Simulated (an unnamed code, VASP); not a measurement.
# K2BeF4 (Pnma) in two plane-wave programs, part 2 of 3

Wanted: the spread between two codes on one cell, functional and k mesh. Of the first pair: The structure shown is the start of the unnamed-code relaxation below; VASP solves that cell, so the two are compared at the walk's first step.

VASP 6.6.1 and the unnamed code.

So far: Starting point; the unnamed code: relaxation, PBEsol.

## 3. VASP: single point, PBEsol, start cell, pair 1

Level of this step: PBEsol; plane waves and PAW (K_sv, Be, F) (VASP).

The same cell, functional, mesh and smearing now go to VASP, with its own data sets.

Lines of VASP's logs that name or quote its potential files are left out.

INCAR

```
SYSTEM = K2BeF4
PREC = Accurate
ENCUT = 520
EDIFF = 1E-06
NELM = 120
ISMEAR = -1
SIGMA = 0.01
LREAL = .FALSE.
ALGO = Normal
GGA = PS
NBANDS = 116
LORBIT = 11
LWAVE = .FALSE.
LCHARG = .FALSE.
ISIF = 2
LASPH = .TRUE.
GGA_COMPAT = .FALSE.
EFERMI = MIDGAP
KPAR = 4
```

POSCAR

```
K2BeF4
1.0
    7.2583950000      0.0000000000      0.0000000000
    0.0000000000      5.6200880000      0.0000000000
    0.0000000000      0.0000000000      9.7993680000
K Be F
8 4 16
Direct
    0.4885249425      0.2500000000      0.8091096283
    0.5114750575      0.7500000000      0.1908903717
    0.0114749886      0.7500000000      0.3091096283
    0.9885250114      0.2500000000      0.6908903717
    0.6562821395      0.2500000000      0.4096265188
    0.3437178605      0.7500000000      0.5903734812
    0.8437179294      0.7500000000      0.9096265188
    0.1562820706      0.2500000000      0.0903734812
    0.7326271166      0.2500000000      0.0818235421
    0.2673728834      0.7500000000      0.9181764579
    0.7673728145      0.7500000000      0.5818235421
    0.2326271855      0.2500000000      0.4181764579
    0.8074690066      0.4749325989      0.1548394754
    0.1925309934      0.9749325989      0.8451605246
    0.6925310623      0.9749325989      0.6548394754
    0.3074689377      0.4749325989      0.3451605246
    0.3074689377      0.0250674011      0.3451605246
    0.6925310623      0.5250674011      0.6548394754
    0.1925309934      0.5250674011      0.8451605246
    0.8074690066      0.0250674011      0.1548394754
    0.0198667887      0.2500000000      0.4162162295
    0.9801332113      0.7500000000      0.5837837705
    0.4801331424      0.7500000000      0.9162162295
    0.5198668576      0.2500000000      0.0837837705
    0.3120483247      0.2500000000      0.5665292905
    0.6879516753      0.7500000000      0.4334707095
    0.1879516064      0.7500000000      0.0665292905
    0.8120483936      0.2500000000      0.9334707095
```

KPOINTS

```
Automatic mesh
0
Gamma
4 5 3
0 0 0
```

PAW data sets: K_sv, Be and F (PBE family, release 64).

Command:

```sh
$ mpirun -np 4 vasp_std
```

Numbers of over 12 decimals in the logs are rounded to 6 here.

The program printed:

```text
[banner, memory and clock lines left out]
running    4 mpi-ranks, on    1 nodes
 distrk:  each k-point on    1 cores,    4 groups
 distr:  one band on    1 cores,    1 groups

 POSCAR found type information on POSCAR K BeF
 POSCAR found :  3 types and      28 ions
|                                                                             |
|               ----> ADVICE to this user running VASP <----                  |
|                                                                             |
|     You have a (more or less) 'large supercell' and for larger cells it     |
|     might be more efficient to use real-space projection operators.         |
|     Therefore, try LREAL= Auto in the INCAR file.                           |
|     Mind: For very accurate calculation, you might also keep the            |
|     reciprocal projection scheme (i.e. LREAL=.FALSE.).                      |
|                                                                             |

|                                                                             |
|               ----> ADVICE to this user running VASP <----                  |
|                                                                             |
|     You enforced a specific xc type in the INCAR file but a different       |
|     [... a line on the potential file left out ...]
|     I HOPE YOU KNOW WHAT YOU ARE DOING!                                     |
|                                                                             |

 LDA part: xc-table for (Slater+PW92), standard interpolation
 POSCAR, INCAR and KPOINTS ok, starting setup
 FFT: planning ... GRIDC
 FFT: planning ... GRID_SOFT
 FFT: planning ... GRID
 WAVECAR not read
 entering main loop
       N       E                     dE             d eps       ncg     rms          rms(c)
DAV:   1     0.173278631619E+04    0.17328E+04   -0.10335E+05  4176   0.161E+03
DAV:   2    -0.168809367681E+02   -0.17497E+04   -0.17075E+04  4880   0.452E+02
DAV:   3    -0.144999035780E+03   -0.12812E+03   -0.12760E+03  5032   0.122E+02
DAV:   4    -0.152873082336E+03   -0.78740E+01   -0.78556E+01  6864   0.228E+01
DAV:   5    -0.153097427963E+03   -0.22435E+00   -0.22427E+00  5592   0.425E+00    0.188E+01
DAV:   6    -0.142849349329E+03    0.10248E+02   -0.40374E+01  5304   0.206E+01    0.910E+00
DAV:   7    -0.142524414775E+03    0.32493E+00   -0.23903E+00  5976   0.439E+00    0.682E+00
DAV:   8    -0.142384628870E+03    0.13979E+00   -0.11098E+00  4852   0.395E+00    0.131E+00
DAV:   9    -0.142364515220E+03    0.20114E-01   -0.23753E-01  5032   0.152E+00    0.383E-01
DAV:  10    -0.142370558283E+03   -0.60431E-02   -0.31706E-02  6004   0.486E-01    0.380E-01
DAV:  11    -0.142371665460E+03   -0.11072E-02   -0.19238E-03  5480   0.161E-01    0.123E-01
DAV:  12    -0.142372345383E+03   -0.67992E-03   -0.10633E-03  4896   0.124E-01    0.560E-02
DAV:  13    -0.142372315872E+03    0.29511E-04   -0.30946E-04  4896   0.704E-02    0.156E-02
DAV:  14    -0.142372318203E+03   -0.23312E-05   -0.42313E-05  5176   0.227E-02    0.124E-02
DAV:  15    -0.142372320295E+03   -0.20922E-05   -0.41763E-05  4592   0.252E-02    0.116E-02
DAV:  16    -0.142372317995E+03    0.23000E-05   -0.11171E-05  4160   0.143E-02    0.339E-03
DAV:  17    -0.142372318052E+03   -0.57138E-07   -0.42549E-06  3960   0.766E-03
   1 F= -.14237232E+03 E0= -.14237232E+03  d E =0.000000E+00
```

OUTCAR, selected parts (step 3):

```text
ion  position               nearest neighbor table
   1  0.489  0.250  0.809-  15 2.62  18 2.62  28 2.65  19 2.67  14 2.67  25 2.70  24 2.70   8 3.66
                             6 3.69   6 3.69   4 3.81   4 3.81
   2  0.511  0.750  0.191-  16 2.62  17 2.62  27 2.65  20 2.67  13 2.67  26 2.70  23 2.70   7 3.66
                             5 3.69   5 3.69   3 3.81   3 3.81
   3  0.011  0.750  0.309-  13 2.62  20 2.62  26 2.65  16 2.67  17 2.67  27 2.70  22 2.70   6 3.66
                             8 3.69   8 3.69   2 3.81   2 3.81
   4  0.989  0.250  0.691-  14 2.62  19 2.62  25 2.65  15 2.67  18 2.67  28 2.70  21 2.70   5 3.66
                             7 3.69   7 3.69   1 3.81   1 3.81
   5  0.656  0.250  0.410-  21 2.64  26 2.83  26 2.83  12 3.08   4 3.66   2 3.69   2 3.69
   6  0.344  0.750  0.590-  22 2.64  25 2.83  25 2.83  11 3.08   3 3.66   1 3.69   1 3.69
   7  0.844  0.750  0.910-  23 2.64  28 2.83  28 2.83  10 3.08   2 3.66   4 3.69   4 3.69
   8  0.156  0.250  0.090-  24 2.64  27 2.83  27 2.83   9 3.08   1 3.66   3 3.69   3 3.69
   9  0.733  0.250  0.082-  24 1.54  20 1.55  13 1.55  28 1.56   8 3.08
  10  0.267  0.750  0.918-  23 1.54  19 1.55  14 1.55  27 1.56   7 3.08
  11  0.767  0.750  0.582-  22 1.54  18 1.55  15 1.55  26 1.56   6 3.08
  12  0.233  0.250  0.418-  21 1.54  17 1.55  16 1.55  25 1.56   5 3.08
  13  0.807  0.475  0.155-   9 1.55   3 2.62   2 2.67
  14  0.193  0.975  0.845-  10 1.55   4 2.62   1 2.67
  15  0.693  0.975  0.655-  11 1.55   1 2.62   4 2.67
  16  0.307  0.475  0.345-  12 1.55   2 2.62   3 2.67
  17  0.307  0.025  0.345-  12 1.55   2 2.62   3 2.67
  18  0.693  0.525  0.655-  11 1.55   1 2.62   4 2.67
  19  0.193  0.525  0.845-  10 1.55   4 2.62   1 2.67
  20  0.807  0.025  0.155-   9 1.55   3 2.62   2 2.67
  21  0.020  0.250  0.416-  12 1.54   5 2.64   4 2.70
  22  0.980  0.750  0.584-  11 1.54   6 2.64   3 2.70
  23  0.480  0.750  0.916-  10 1.54   7 2.64   2 2.70
  24  0.520  0.250  0.084-   9 1.54   8 2.64   1 2.70
  25  0.312  0.250  0.567-  12 1.56   4 2.65   1 2.70   6 2.83   6 2.83
  26  0.688  0.750  0.433-  11 1.56   3 2.65   2 2.70   5 2.83   5 2.83
  27  0.188  0.750  0.067-  10 1.56   2 2.65   3 2.70   8 2.83   8 2.83
  28  0.812  0.250  0.933-   9 1.56   1 2.65   4 2.70   7 2.83   7 2.83

  LATTYP: Found a simple orthorhombic cell.
 ALAT       =     5.6200880000
 B/A-ratio  =     1.2915091365
 C/A-ratio  =     1.7436324840

 Subroutine GETGRP returns: Found  8 space group operations
 (whereof  2 operations were pure point group operations)

The static configuration has the point symmetry S_2 .
 The point group associated with its full space group is D_2h.

 Found     18 irreducible k-points:

   k-points           NKPTS =     18   k-points in BZ     NKDIM =     18   number of bands    NBANDS=    116

   dimension x,y,z NGX =    54 NGY =   42 NGZ =   80
   dimension x,y,z NGXF=   108 NGYF=   84 NGZF=  160

   ENCUT  =  520.0 eV  38.22 Ry    6.18 a.u.  13.50 10.45 18.22*2*pi/ulx,y,z

   NELECT =     192.0000    total number of electrons

 k-points in reciprocal lattice and weights: Automatic mesh
   0.00000000  0.00000000  0.00000000       0.017
   0.25000000  0.00000000  0.00000000       0.033
   0.50000000  0.00000000  0.00000000       0.017
   0.00000000  0.20000000  0.00000000       0.033
   0.25000000  0.20000000  0.00000000       0.067
   0.50000000  0.20000000  0.00000000       0.033
   0.00000000  0.40000000  0.00000000       0.033
   0.25000000  0.40000000  0.00000000       0.067
   0.50000000  0.40000000  0.00000000       0.033
[...]
0.25000000  0.40000000  0.33333333       0.133
   0.50000000  0.40000000  0.33333333       0.067

 average (electrostatic) potential at core
       1 -35.0080       2 -35.0080       3 -35.0080       4 -35.0080       5 -35.6199
       6 -35.6199       7 -35.6200       8 -35.6200       9 -37.8387      10 -37.8387
      11 -37.8387      12 -37.8387      13 -78.3225      14 -78.3225      15 -78.3225
      16 -78.3224      17 -78.3224      18 -78.3225      19 -78.3225      20 -78.3225
      21 -78.2071      22 -78.2071      23 -78.2070      24 -78.2071      25 -78.3763
      26 -78.3763      27 -78.3763      28 -78.3763

 E-fermi :   0.9242

 k-point     1 :       0.0000    0.0000    0.0000
  band No.  band energies     occupation
    ...
     92      -2.7993      2.00000
     93      -2.7607      2.00000
     94      -2.7530      2.00000
     95      -2.7233      2.00000
     96      -2.6409      2.00000
     97       4.4894      0.00000
     98       6.5175      0.00000
     99       6.6337      0.00000
    100       7.3547      0.00000
    101       7.3715      0.00000
    ...

 k-point     2 :       0.2500    0.0000    0.0000
  band No.  band energies     occupation
    ...
     92      -2.8057      2.00000
     93      -2.7761      2.00000
     94      -2.7409      2.00000
     95      -2.7389      2.00000
     96      -2.6638      2.00000
     97       4.7865      0.00000
     98       6.5360      0.00000
     99       6.6879      0.00000
    100       6.7816      0.00000
    101       7.4747      0.00000
    ...

 k-point     3 :       0.5000    0.0000    0.0000
  band No.  band energies     occupation
    ...
     92      -2.8030      2.00000
     93      -2.7791      2.00000
     94      -2.7791      2.00000
     95      -2.7047      2.00000
     96      -2.7047      2.00000
     97       5.5535      0.00000
     98       5.5535      0.00000
     99       7.0042      0.00000
    100       7.0042      0.00000
    101       7.3739      0.00000
    ...

  Total        1.0727603      1.5335753      1.3850583      0.0000000      0.0000000      0.0000000
  in kB        4.2996342      6.1465854      5.5513275      0.0000000      0.0000000      0.0000000
  external PRESSURE =       5.3325157 kB  Pullay stress =       0.0000000 kB

  energy-cutoff  :      520.00
  volume of cell :      399.74
      direct lattice vectors                 reciprocal lattice vectors
     7.258395000  0.000000000  0.000000000     0.137771505  0.000000000  0.000000000
     0.000000000  5.620088000  0.000000000     0.000000000  0.177933157  0.000000000
     0.000000000  0.000000000  9.799368000     0.000000000  0.000000000  0.102047397

 POSITION                                       TOTAL-FORCE (eV/Angst)
 -----------------------------------------------------------------------------------
      3.54591      1.40502      7.92876         0.008670      0.000000      0.004557
      3.71249      4.21507      1.87060        -0.008670      0.000000     -0.004557
      0.08329      4.21507      3.02908        -0.008670      0.000000      0.004557
      7.17511      1.40502      6.77029         0.008670      0.000000     -0.004557
      4.76355      1.40502      4.01408         0.016526      0.000000      0.009112
      2.49484      4.21507      5.78529        -0.016526      0.000000     -0.009112
      6.12404      4.21507      8.91377        -0.016526      0.000000      0.009112
      1.13436      1.40502      0.88560         0.016526      0.000000     -0.009112
      5.31770      1.40502      0.80182        -0.019254      0.000000     -0.036050
      1.94070      4.21507      8.99755         0.019254      0.000000      0.036050
      5.56989      4.21507      5.70150         0.019254      0.000000     -0.036050
      1.68850      1.40502      4.09786        -0.019254      0.000000      0.036050
      5.86093      2.66916      1.51733         0.029159      0.072532      0.032427
      1.39747      5.47921      8.28204        -0.029159      0.072532     -0.032427
      5.02666      5.47921      6.41701        -0.029159      0.072532      0.032427
      2.23173      2.66916      3.38235         0.029159      0.072532     -0.032427
      2.23173      0.14088      3.38235         0.029159     -0.072532     -0.032427
      5.02666      2.95093      6.41701        -0.029159     -0.072532      0.032427
      1.39747      2.95093      8.28204        -0.029159     -0.072532     -0.032427
      5.86093      0.14088      1.51733         0.029159     -0.072532      0.032427
      0.14420      1.40502      4.07866        -0.062689      0.000000      0.005898
      7.11419      4.21507      5.72071         0.062689      0.000000     -0.005898
      3.48500      4.21507      8.97834         0.062689      0.000000      0.005898
      3.77340      1.40502      0.82103        -0.062689      0.000000     -0.005898
      2.26497      1.40502      5.55163         0.012160      0.000000      0.076380
      4.99343      4.21507      4.24774        -0.012160      0.000000     -0.076380
      1.36423      4.21507      0.65195        -0.012160      0.000000      0.076380
      5.89417      1.40502      9.14742         0.012160      0.000000     -0.076380
 -----------------------------------------------------------------------------------
    total drift:                                0.008490      0.000000     -0.005218

  FREE ENERGIE OF THE ION-ELECTRON SYSTEM (eV)
  ---------------------------------------------------
  free  energy   TOTEN  =      -142.3723180522 eV

  energy  without entropy=     -142.3723180522  energy(sigma->0) =     -142.37231805

 total charge
# of ion       s       p       d       tot
------------------------------------------
    1        1.955   5.582   0.029   7.567
    2        1.955   5.582   0.029   7.567
    3        1.955   5.582   0.029   7.567
    4        1.955   5.582   0.029   7.567
    5        1.952   5.573   0.021   7.546
    6        1.952   5.573   0.021   7.546
    7        1.952   5.573   0.021   7.546
    8        1.952   5.573   0.021   7.546
    9        0.451   0.896   0.000   1.347
   10        0.451   0.896   0.000   1.347
   11        0.451   0.896   0.000   1.347
   12        0.451   0.896   0.000   1.347
   13        1.730   4.399   0.000   6.129
   14        1.730   4.399   0.000   6.129
   15        1.730   4.399   0.000   6.129
   16        1.730   4.399   0.000   6.129
   17        1.730   4.399   0.000   6.129
   18        1.730   4.399   0.000   6.129
   19        1.730   4.399   0.000   6.129
   20        1.730   4.399   0.000   6.129
   21        1.730   4.395   0.000   6.125
   22        1.730   4.395   0.000   6.125
   23        1.730   4.395   0.000   6.125
   24        1.730   4.395   0.000   6.125
   25        1.730   4.396   0.000   6.126
   26        1.730   4.396   0.000   6.126
   27        1.730   4.396   0.000   6.126
   28        1.730   4.396   0.000   6.126
--------------------------------------------------
tot         45.115 118.554   0.203 163.872

[... 3 further parts left out ...]
```

The run ends at a pressure of 0.53 GPa, with forces up to 0.085 eV/Å.

## 4. Comparison

Known differences besides the potentials themselves: the cutoff is 420 eV in the unnamed code and 520 eV in VASP; the unnamed code makes its cores anew for this functional, VASP keeps those of its PBE data sets. Total energies have different zeros and are not compared.

Forces on 10 of the 28 atoms, those with the largest forces and the largest differences (eV/Å; atoms numbered as in POSCAR):

```csv
atom,"unnamed code x, y, z","VASP x, y, z"
F13,"0.006, 0.028, 0.006","0.029, 0.073, 0.032"
F14,"-0.006, 0.028, -0.006","-0.029, 0.073, -0.032"
F15,"-0.006, 0.028, 0.006","-0.029, 0.073, 0.032"
F16,"0.006, 0.028, -0.006","0.029, 0.073, -0.032"
F18,"-0.006, -0.028, 0.006","-0.029, -0.073, 0.032"
F19,"-0.006, -0.028, -0.006","-0.029, -0.073, -0.032"
F20,"0.006, -0.028, 0.006","0.029, -0.073, 0.032"
F21,"-0.003, 0.000, 0.012","-0.063, 0.000, 0.006"
F22,"0.003, 0.000, -0.012","0.063, 0.000, -0.006"
F23,"0.003, 0.000, 0.012","0.063, 0.000, 0.006"
```

The forces differ by 25 meV/Å r.m.s., which is 70.9 % of the r.m.s. force of 0.035 eV/Å (both taken over all components).

## 5. The unnamed code: relaxation, PBEsol

This run makes the geometry at which the two programs are then compared. The cell compared in this pair holds 404.54 Å³, against 399.74 Å³ for the pair before.

The structure compared here is the end of the unnamed-code relaxation.

This is the run of step 2 again, met here at its other cell.

(Part 2 of 3 ends here.)

[Lines on the potential files, build, host, timing and source positions are cut from VASP's logs without a mark.]

[Logs are printed without paths, hosts, clocks, repeated set-up lines and the standing remarks that a program may print on its own settings, such as how far it seeks lower states.]

[Hosts, paths, dates, database ids (printed as entryN), source tags and the programs' standing remarks are cut or masked in the printed files.]

[VASP runs that did not converge can be left out without a line of their own.]
